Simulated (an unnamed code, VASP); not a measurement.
# C (Graphite) in two plane-wave programs

Wanted: the spread between two codes on one cell, functional and k mesh. The cell is taken from a series of runs on this material, whose earlier steps may have relaxed, scaled, displaced or heated it; both programs get it as it stands.

Calculated with the unnamed code; plane waves, with VASP 6.6.1 beside it; PBEsol.

### 1. The starting structure

The structure is hexagonal, space group P6_3/mmc (No. 194). Conventional cell: a = 2.456 Å, b = 2.456 Å, c = 6.696 Å, α = 90.00°, β = 90.00°, γ = 120.00°. C has 3 C at 1.42 Å nearest. Nearest to C lie 3 C at 1.42 Å.

Structure file:

```cif
data_structure
_symmetry_space_group_name_H-M 'P 1'
_symmetry_Int_Tables_number 1
_cell_length_a 2.4560
_cell_length_b 2.4560
_cell_length_c 6.6960
_cell_angle_alpha 90.000
_cell_angle_beta 90.000
_cell_angle_gamma 120.000
_cell_volume 34.98
loop_
_atom_site_label
_atom_site_type_symbol
_atom_site_fract_x
_atom_site_fract_y
_atom_site_fract_z
_atom_site_occupancy
C1 C 0.00000 0.00000 0.75000 1
C2 C 0.00000 0.00000 0.25000 1
C3 C 0.33333 0.66667 0.75000 1
C4 C 0.66667 0.33333 0.25000 1
```

### 2. VASP: zone-centre phonons, PBEsol

Second derivatives magnify differences that forces hide, and they need a tight electronic threshold.

Lines of VASP's logs that name or quote its potential files are left out.

INCAR

```
SYSTEM = C
PREC = Accurate
ENCUT = 600
EDIFF = 1E-08
NELM = 120
ISMEAR = 1
SIGMA = 0.2
LREAL = .FALSE.
ALGO = Normal
GGA = PS
NBANDS = 14
LORBIT = 11
LWAVE = .FALSE.
LCHARG = .FALSE.
ISIF = 2
IBRION = 8
LASPH = .TRUE.
GGA_COMPAT = .FALSE.
KPAR = 2
```

POSCAR

```
C
1.0
    2.4560000000      0.0000000000      0.0000000000
   -1.2280000000      2.1269583917      0.0000000000
    0.0000000000      0.0000000000      6.6960000000
C
4
Direct
    0.0000000000      0.0000000000      0.7500000000
    0.0000000000      0.0000000000      0.2500000000
    0.3333333333      0.6666666667      0.7500000000
    0.6666666667      0.3333333333      0.2500000000
```

KPOINTS

```
Automatic mesh
0
Gamma
24 24 8
0 0 0
```

PAW data sets: C (PBE family, release 64).

Started as:

```
$ mpirun -np 2 vasp_std
```

Numbers of over 12 decimals in the logs are rounded to 6 here.

What it wrote:

```text
[banner, memory and clock lines left out]
running    2 mpi-ranks, on    1 nodes
 distrk:  each k-point on    1 cores,    2 groups
 distr:  one band on    1 cores,    1 groups

 POSCAR found type information on POSCAR C
 POSCAR found :  1 types and       4 ions
|                                                                             |
|               ----> ADVICE to this user running VASP <----                  |
|                                                                             |
|     You enforced a specific xc type in the INCAR file but a different       |
|     [... a line on the potential file left out ...]
|     I HOPE YOU KNOW WHAT YOU ARE DOING!                                     |
|                                                                             |

 LDA part: xc-table for (Slater+PW92), standard interpolation
 POSCAR, INCAR and KPOINTS ok, starting setup
 FFT: planning ... GRIDC
 FFT: planning ... GRID_SOFT
 FFT: planning ... GRID
 WAVECAR not read
 entering main loop
       N       E                     dE             d eps       ncg     rms          rms(c)
DAV:   1     0.452483189646E+02    0.45248E+02   -0.87997E+03  8556   0.118E+03
DAV:   2    -0.373683612293E+02   -0.82617E+02   -0.75110E+02 11794   0.220E+02
DAV:   3    -0.409432458761E+02   -0.35749E+01   -0.35475E+01 11174   0.438E+01
DAV:   4    -0.409797850392E+02   -0.36539E-01   -0.36521E-01 10470   0.520E+00
DAV:   5    -0.409804836329E+02   -0.69859E-03   -0.69819E-03 11282   0.692E-01    0.908E+00
DAV:   6    -0.391502272923E+02    0.18303E+01   -0.14548E+00 10028   0.799E+00    0.525E+00
DAV:   7    -0.385730323053E+02    0.57719E+00   -0.16696E+00  9776   0.874E+00    0.136E+00
DAV:   8    -0.385780137917E+02   -0.49815E-02   -0.69109E-02 10082   0.172E+00    0.255E-01
DAV:   9    -0.385771498266E+02    0.86397E-03   -0.19790E-03 11084   0.327E-01    0.847E-02
DAV:  10    -0.385772818501E+02   -0.13202E-03   -0.37959E-04  9938   0.136E-01    0.542E-02
DAV:  11    -0.385772796924E+02    0.21576E-05   -0.21726E-05 10674   0.351E-02    0.339E-03
DAV:  12    -0.385772803057E+02   -0.61330E-06   -0.88482E-07 10910   0.686E-03    0.359E-03
DAV:  13    -0.385772802701E+02    0.35668E-07   -0.21089E-07 10328   0.369E-03    0.348E-04
DAV:  14    -0.385772802177E+02    0.52373E-07   -0.98852E-09 10208   0.770E-04    0.433E-04
DAV:  15    -0.385772802317E+02   -0.14019E-07   -0.59502E-10  6712   0.196E-04    0.530E-05
DAV:  16    -0.385772802332E+02   -0.14786E-08   -0.94080E-11  6274   0.856E-05
   1 F= -.38577280E+02 E0= -.38577206E+02  d E =-.221623E-03
 Linear response reoptimize wavefunctions to high precision
DAV:   1    -0.385772802325E+02    0.66757E-09   -0.11539E-11  6508   0.289E-05
DAV:   2    -0.385772802325E+02    0.20009E-10   -0.24199E-12  5962   0.123E-05
 Linear response DOF=           4
 Linear response progress:
  Degree of freedom:   1/  4
       N       E                     dE             d eps       ncg     rms          rms(c)
RMM:   1    -0.131432004997E+00   -0.13143E+00   -0.78734E-04 94218   0.233E+00
RMM:   2    -0.117812211805E+00    0.13620E-01   -0.29731E-04 67301   0.510E-01    0.235E-01
RMM:   3    -0.118038501032E+00   -0.22629E-03    0.80310E-04 66641   0.180E-01    0.128E-01
RMM:   4    -0.119028281861E+00   -0.98978E-03    0.59628E-04 63445   0.179E-01    0.140E-02
RMM:   5    -0.119100627261E+00   -0.72345E-04   -0.10073E-04 72694   0.242E-02    0.174E-03
RMM:   6    -0.119095334155E+00    0.52931E-05    0.47725E-07 74072   0.296E-03    0.692E-04
RMM:   7    -0.119088773773E+00    0.65604E-05    0.14382E-05 73597   0.877E-04    0.169E-04
RMM:   8    -0.119090340102E+00   -0.15663E-05    0.44999E-06 75601   0.340E-04    0.258E-05
RMM:   9    -0.119090563851E+00   -0.22375E-06   -0.16593E-06 77657   0.147E-04    0.508E-06
RMM:  10    -0.119090533839E+00    0.30012E-07   -0.11952E-06 78502   0.101E-04    0.321E-06
RMM:  11    -0.119090517874E+00    0.15964E-07   -0.15904E-06 75841   0.921E-05    0.413E-07
RMM:  12    -0.119090516344E+00    0.15299E-08   -0.14954E-06 63410   0.879E-05    0.908E-08
 first order change of Fermi-energy  -0.23294E-03
 force on displaced ion       1 direction 1 : -55.825  -0.161   0.000
 Linear response progress:
  Degree of freedom:   2/  4
       N       E                     dE             d eps       ncg     rms          rms(c)
RMM:   1    -0.137813700167E+00   -0.13781E+00    0.63004E-02 23006   0.206E+00
RMM:   2    -0.138297756874E+00   -0.48406E-03   -0.16464E-03 19483   0.282E-01    0.187E-01
RMM:   3    -0.138098398425E+00    0.19936E-03   -0.52568E-04 18383   0.146E-01    0.969E-02
RMM:   4    -0.138298956898E+00   -0.20056E-03   -0.23733E-04 19669   0.993E-02    0.225E-02
RMM:   5    -0.138183684834E+00    0.11527E-03   -0.12534E-05 21350   0.218E-02    0.280E-03
RMM:   6    -0.138172089366E+00    0.11595E-04   -0.85365E-07 22562   0.421E-03    0.838E-04
RMM:   7    -0.138161657361E+00    0.10432E-04   -0.34959E-08 20357   0.152E-03    0.243E-04
RMM:   8    -0.138161081320E+00    0.57604E-06   -0.29602E-08 23158   0.523E-04    0.533E-05
RMM:   9    -0.138161481111E+00   -0.39979E-06   -0.86484E-09 22922   0.185E-04    0.142E-05
RMM:  10    -0.138161484954E+00   -0.38437E-08   -0.20219E-08 23586   0.123E-04    0.347E-06
 first order change of Fermi-energy   0.96138E-04
 force on displaced ion       1 direction 3 :  -0.000   0.000 -16.714
 Linear response progress:
  Degree of freedom:   3/  4
       N       E                     dE             d eps       ncg     rms          rms(c)
RMM:   1    -0.131838477484E+00   -0.13184E+00   -0.43837E-03 94300   0.233E+00
RMM:   2    -0.118645684505E+00    0.13193E-01   -0.79319E-03 67285   0.509E-01    0.235E-01
RMM:   3    -0.118430588298E+00    0.21510E-03   -0.24587E-03 66652   0.181E-01    0.127E-01
RMM:   4    -0.119382837840E+00   -0.95225E-03   -0.22319E-03 63091   0.180E-01    0.140E-02
RMM:   5    -0.119156047720E+00    0.22679E-03    0.70838E-05 72655   0.248E-02    0.175E-03
RMM:   6    -0.119168037970E+00   -0.11990E-04    0.31161E-06 73866   0.304E-03    0.694E-04
RMM:   7    -0.119162405966E+00    0.56320E-05    0.87865E-06 73407   0.893E-04    0.171E-04
RMM:   8    -0.119163858155E+00   -0.14522E-05    0.75933E-07 75502   0.344E-04    0.253E-05
RMM:   9    -0.119163191943E+00    0.66621E-06    0.31475E-06 77534   0.149E-04    0.591E-06
RMM:  10    -0.119163320239E+00   -0.12830E-06    0.17654E-06 78377   0.102E-04    0.324E-06
RMM:  11    -0.119163284592E+00    0.35647E-07    0.13904E-06 76289   0.931E-05    0.424E-07
RMM:  12    -0.119163287332E+00   -0.27402E-08    0.15772E-06 61874   0.882E-05    0.102E-07
RMM:  13    -0.119163290021E+00   -0.26886E-08    0.14124E-06 48405   0.872E-05    0.880E-08
 first order change of Fermi-energy   0.21950E-03
 force on displaced ion       3 direction 1 : -55.778  -0.162   0.000
 Linear response progress:
  Degree of freedom:   4/  4
       N       E                     dE             d eps       ncg     rms          rms(c)
RMM:   1    -0.138345666067E+00   -0.13835E+00    0.61834E-02 23249   0.206E+00
RMM:   2    -0.138835125155E+00   -0.48946E-03   -0.15379E-03 19346   0.279E-01    0.186E-01
RMM:   3    -0.138639670433E+00    0.19545E-03   -0.53189E-04 18305   0.149E-01    0.959E-02
RMM:   4    -0.138849606813E+00   -0.20994E-03   -0.23748E-04 19592   0.101E-01    0.223E-02
RMM:   5    -0.138737114539E+00    0.11249E-03   -0.13464E-05 21495   0.219E-02    0.280E-03
RMM:   6    -0.138727602755E+00    0.95118E-05   -0.37419E-07 22604   0.446E-03    0.879E-04
RMM:   7    -0.138716189822E+00    0.11413E-04   -0.80496E-08 20347   0.168E-03    0.246E-04
RMM:   8    -0.138715509023E+00    0.68080E-06   -0.24457E-08 23201   0.539E-04    0.528E-05
RMM:   9    -0.138715882547E+00   -0.37352E-06   -0.52385E-08 23083   0.184E-04    0.161E-05
RMM:  10    -0.138715894176E+00   -0.11629E-07   -0.60398E-08 23487   0.127E-04    0.339E-06
RMM:  11    -0.138715900315E+00   -0.61386E-08   -0.25631E-08 23853   0.962E-05    0.629E-07
 first order change of Fermi-energy   0.11661E-03
 force on displaced ion       3 direction 3 :   0.000  -0.000 -16.834
 Linear response finished
```

From OUTCAR (step 2):

```text
ion  position               nearest neighbor table
   1  0.000  0.000  0.750-   3 1.42   3 1.42   3 1.42
   2  0.000  0.000  0.250-   4 1.42   4 1.42   4 1.42
   3  0.333  0.667  0.750-   1 1.42   1 1.42   1 1.42
   4  0.667  0.333  0.250-   2 1.42   2 1.42   2 1.42

  LATTYP: Found a hexagonal cell.
 ALAT       =     2.4560000000
 C/A-ratio  =     2.7263843648

 Subroutine GETGRP returns: Found 24 space group operations
 (whereof 12 operations were pure point group operations)

The static configuration has the point symmetry D_3d.
 The point group associated with its full space group is D_6h.

 Found    305 irreducible k-points:

   k-points           NKPTS =    305   k-points in BZ     NKDIM =    305   number of bands    NBANDS=     14

   dimension x,y,z NGX =    20 NGY =   20 NGZ =   54
   dimension x,y,z NGXF=    40 NGYF=   40 NGZF=  108

   ENCUT  =  600.0 eV  44.10 Ry    6.64 a.u.   4.91  4.91 13.37*2*pi/ulx,y,z

   NELECT =      16.0000    total number of electrons

 k-points in reciprocal lattice and weights: Automatic mesh
   0.00000000  0.00000000  0.00000000       0.000
   0.04166667 -0.00000000  0.00000000       0.001
   0.08333333 -0.00000000  0.00000000       0.001
   0.12500000 -0.00000000  0.00000000       0.001
   0.16666667 -0.00000000  0.00000000       0.001
   0.20833333 -0.00000000  0.00000000       0.001
   0.25000000 -0.00000000  0.00000000       0.001
   0.29166667  0.00000000  0.00000000       0.001
   0.33333333 -0.00000000  0.00000000       0.001
[...]
0.33333333  0.29166667  0.50000000       0.003
   0.33333333  0.33333333  0.50000000       0.000

 average (electrostatic) potential at core
       1 -50.7797       2 -50.7797       3 -50.7468       4 -50.7468

  Total        0.4136128      0.4136128      0.2494913      0.0000000      0.0000000      0.0000000
  in kB       18.9453111     18.9453111     11.4278157      0.0000000      0.0000000      0.0000000
  external PRESSURE =      16.4394793 kB  Pullay stress =       0.0000000 kB

  energy-cutoff  :      600.00
  volume of cell :       34.98
      direct lattice vectors                 reciprocal lattice vectors
     2.456000000  0.000000000  0.000000000     0.407166124  0.235077471  0.000000000
    -1.228000000  2.126958392  0.000000000     0.000000000  0.470154942  0.000000000
     0.000000000  0.000000000  6.696000000     0.000000000  0.000000000  0.149342891

 POSITION                                       TOTAL-FORCE (eV/Angst)
 -----------------------------------------------------------------------------------
      0.00000      0.00000      5.02200        -0.000000      0.000000     -0.000000
      0.00000      0.00000      1.67400         0.000000     -0.000000     -0.000000
     -0.00000      1.41797      5.02200        -0.000000      0.000000      0.000000
      1.22800      0.70899      1.67400         0.000000      0.000000      0.000000
 -----------------------------------------------------------------------------------
    total drift:                                0.000000     -0.000000     -0.000000

 Eigenvectors and eigenvalues of the dynamical matrix
 ----------------------------------------------------

   1 f  =   47.702953 THz   299.726491 2PiTHz 1591.199221 cm-1   197.283471 meV
             X         Y         Z           dx          dy          dz
      0.000000  0.000000  5.022000     0.000008    0.500079   -0.000000
      0.000000  0.000000  1.674000     0.000008    0.500079   -0.000000
     -0.000000  1.417972  5.022000    -0.000008   -0.499921   -0.000000
      1.228000  0.708986  1.674000    -0.000008   -0.499921    0.000000

   2 f  =   47.702953 THz   299.726491 2PiTHz 1591.199221 cm-1   197.283471 meV
             X         Y         Z           dx          dy          dz
      0.000000  0.000000  5.022000    -0.500079    0.000008   -0.000000
      0.000000  0.000000  1.674000    -0.500079    0.000008   -0.000000
     -0.000000  1.417972  5.022000     0.499921   -0.000008   -0.000000
      1.228000  0.708986  1.674000     0.499921   -0.000008   -0.000000

   3 f  =   47.588595 THz   299.007960 2PiTHz 1587.384658 cm-1   196.810526 meV
             X         Y         Z           dx          dy          dz
      0.000000  0.000000  5.022000     0.000008    0.500134   -0.000000
      0.000000  0.000000  1.674000    -0.000008   -0.500134    0.000000
     -0.000000  1.417972  5.022000    -0.000008   -0.499866   -0.000000
      1.228000  0.708986  1.674000     0.000008    0.499866    0.000000

   4 f  =   47.588595 THz   299.007960 2PiTHz 1587.384658 cm-1   196.810526 meV
             X         Y         Z           dx          dy          dz
      0.000000  0.000000  5.022000    -0.500134    0.000008    0.000000
      0.000000  0.000000  1.674000     0.500134   -0.000008    0.000000
     -0.000000  1.417972  5.022000     0.499866   -0.000008    0.000000
      1.228000  0.708986  1.674000    -0.499866    0.000008    0.000000

   5 f  =   26.087641 THz   163.913485 2PiTHz  870.190049 cm-1   107.889767 meV
             X         Y         Z           dx          dy          dz
      0.000000  0.000000  5.022000    -0.000000    0.000000   -0.500031
      0.000000  0.000000  1.674000     0.000000   -0.000000   -0.500031
     -0.000000  1.417972  5.022000     0.000000   -0.000000    0.499969
      1.228000  0.708986  1.674000    -0.000000   -0.000000    0.499969

   6 f  =   25.946606 THz   163.027336 2PiTHz  865.485630 cm-1   107.306494 meV
             X         Y         Z           dx          dy          dz
      0.000000  0.000000  5.022000    -0.000000   -0.000000   -0.498129
      0.000000  0.000000  1.674000     0.000000    0.000000    0.498129
     -0.000000  1.417972  5.022000     0.000000    0.000000    0.501864
      1.228000  0.708986  1.674000    -0.000000    0.000000   -0.501864

   7 f  =    3.388111 THz    21.288128 2PiTHz  113.015213 cm-1    14.012094 meV
             X         Y         Z           dx          dy          dz
      0.000000  0.000000  5.022000     0.000000   -0.000000   -0.501864
      0.000000  0.000000  1.674000    -0.000000    0.000000    0.501864
     -0.000000  1.417972  5.022000     0.000000   -0.000000   -0.498129
      1.228000  0.708986  1.674000    -0.000000    0.000000    0.498129

   8 f  =    1.242055 THz     7.804061 2PiTHz   41.430490 cm-1     5.136724 meV
             X         Y         Z           dx          dy          dz
      0.000000  0.000000  5.022000     0.021990   -0.499382    0.000000
      0.000000  0.000000  1.674000    -0.021990    0.499382    0.000000
     -0.000000  1.417972  5.022000     0.022002   -0.499650    0.000000
      1.228000  0.708986  1.674000    -0.022002    0.499650    0.000000

   9 f  =    1.242055 THz     7.804061 2PiTHz   41.430490 cm-1     5.136724 meV
             X         Y         Z           dx          dy          dz
      0.000000  0.000000  5.022000    -0.499382   -0.021990    0.000000
      0.000000  0.000000  1.674000     0.499382    0.021990    0.000000
     -0.000000  1.417972  5.022000    -0.499650   -0.022002    0.000000
      1.228000  0.708986  1.674000     0.499650    0.022002    0.000000

  10 f/i=    0.001634 THz     0.010267 2PiTHz    0.054507 cm-1     0.006758 meV
             X         Y         Z           dx          dy          dz
      0.000000  0.000000  5.022000     0.000000    0.000000    0.499969
      0.000000  0.000000  1.674000     0.000000    0.000000    0.499969
     -0.000000  1.417972  5.022000     0.000000    0.000000    0.500031
      1.228000  0.708986  1.674000     0.000000    0.000000    0.500031

  11 f/i=    0.007502 THz     0.047137 2PiTHz    0.250241 cm-1     0.031026 meV
             X         Y         Z           dx          dy          dz
      0.000000  0.000000  5.022000     0.399265   -0.300847    0.000000
      0.000000  0.000000  1.674000     0.399265   -0.300847    0.000000
     -0.000000  1.417972  5.022000     0.399391   -0.300941    0.000000
      1.228000  0.708986  1.674000     0.399391   -0.300941    0.000000

  12 f/i=    0.007502 THz     0.047137 2PiTHz    0.250241 cm-1     0.031026 meV
             X         Y         Z           dx          dy          dz
      0.000000  0.000000  5.022000    -0.300847   -0.399265    0.000000
      0.000000  0.000000  1.674000    -0.300847   -0.399265    0.000000
     -0.000000  1.417972  5.022000    -0.300941   -0.399391    0.000000
      1.228000  0.708986  1.674000    -0.300941   -0.399391    0.000000

 ELASTIC MODULI CONTR FROM IONIC RELAXATION (kBar)
 Direction    XX          YY          ZZ          XY          YZ          ZX
 --------------------------------------------------------------------------------
 XX        -274.3016    274.3016     -0.0000      0.0000     -0.0000      0.0000
 YY         274.3016   -274.3016      0.0000     -0.0000      0.0000      0.0000
 ZZ          -0.0000      0.0000     -0.0000     -0.0000      0.0000      0.0000
 XY           0.0000     -0.0000     -0.0000   -274.3016      0.0000      0.0000
 YZ          -0.0000      0.0000      0.0000      0.0000     -0.0000      0.0000
 ZX           0.0000      0.0000      0.0000      0.0000      0.0000      0.0000
 --------------------------------------------------------------------------------
```

(Part 1 of 2 ends here.)

[Lines on the potential files, build, host, timing and source positions are cut from VASP's logs without a mark.]

[Logs are printed without paths, hosts, clocks, repeated set-up lines and the standing remarks that a program may print on its own settings, such as how far it seeks lower states.]

[Hosts, paths, dates, database ids (printed as entryN), source tags and the programs' standing remarks are cut or masked in the printed files.]

[VASP runs that did not converge can be left out without a line of their own.]
